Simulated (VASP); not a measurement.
Set up this calculation in VASP 6.6.1, as the native input.

| Item | Value |
| --- | --- |
| Task | single point |
| Functional | LDA |
| Potentials or basis | VASP PAW LDA potentials, release 64 (Cs_sv, Si, I) |
| Cutoff | 520 eV |
| k mesh | 6 × 6 × 6 |
| Occupations | gaussian, width 0.05 eV |
| Spin | no spin polarisation |
| Dipole correction | no |
| Further INCAR settings | ALGO = Fast; EDIFF = 1e-06; NBANDS = 25 |

The structure of CsSiI3 lies in POSCAR:

```
CsSiI3
1.0
    4.2423069864      2.4492970806      3.6911687748
   -4.2423069864      2.4492970806      3.6911687748
    0.0000000000     -4.8985941612      3.6911687748
Cs Si I
1 1 3
Direct
    0.0010120000      0.0010120000      0.0010120000
    0.4626670000      0.4626670000      0.4626670000
    0.5018760000      0.5018760000      0.0293840000
    0.5018760000      0.0293840000      0.5018760000
    0.0293840000      0.5018760000      0.5018760000
```

The cell comes from a database or a generator and needn't be the stable form of this composition.

These files were run (other wordings do the same):

INCAR

```
  ALGO = Fast
  EDIFF = 1E-6
  ENCUT = 520
  GGA = CA
  ISIF = 2
  ISMEAR = 0
  LASPH = T
  LCHARG = F
  LREAL = F
  LWAVE = F
  NBANDS = 25
  NELM = 100
  PREC = Accurate
  SIGMA = 0.05
```

KPOINTS

```
k-points
0
Gamma
  6 6 6
```

Potentials or basis: VASP PAW LDA potentials, release 64 (Cs_sv, Si, I).

The run is started by

```bash
$ cat potpaw_LDA.64/Cs_sv/POTCAR potpaw_LDA.64/Si/POTCAR potpaw_LDA.64/I/POTCAR > POTCAR
$ mpirun -np 1 vasp_std > vasp.out
```

Results of the run:

- Pressure: -1.8 GPa
- Largest force: 0.059 eV/Å
- Band gap on the k mesh: 0.75 eV, direct

Caveat: spin-orbit coupling is left out, which moves the levels of the heavy elements.

Wall time 120 s on 1 thread of Intel(R) Xeon(R) Platinum 8488C (Sapphire Rapids), on a shared host, peak memory 0.36 GiB.
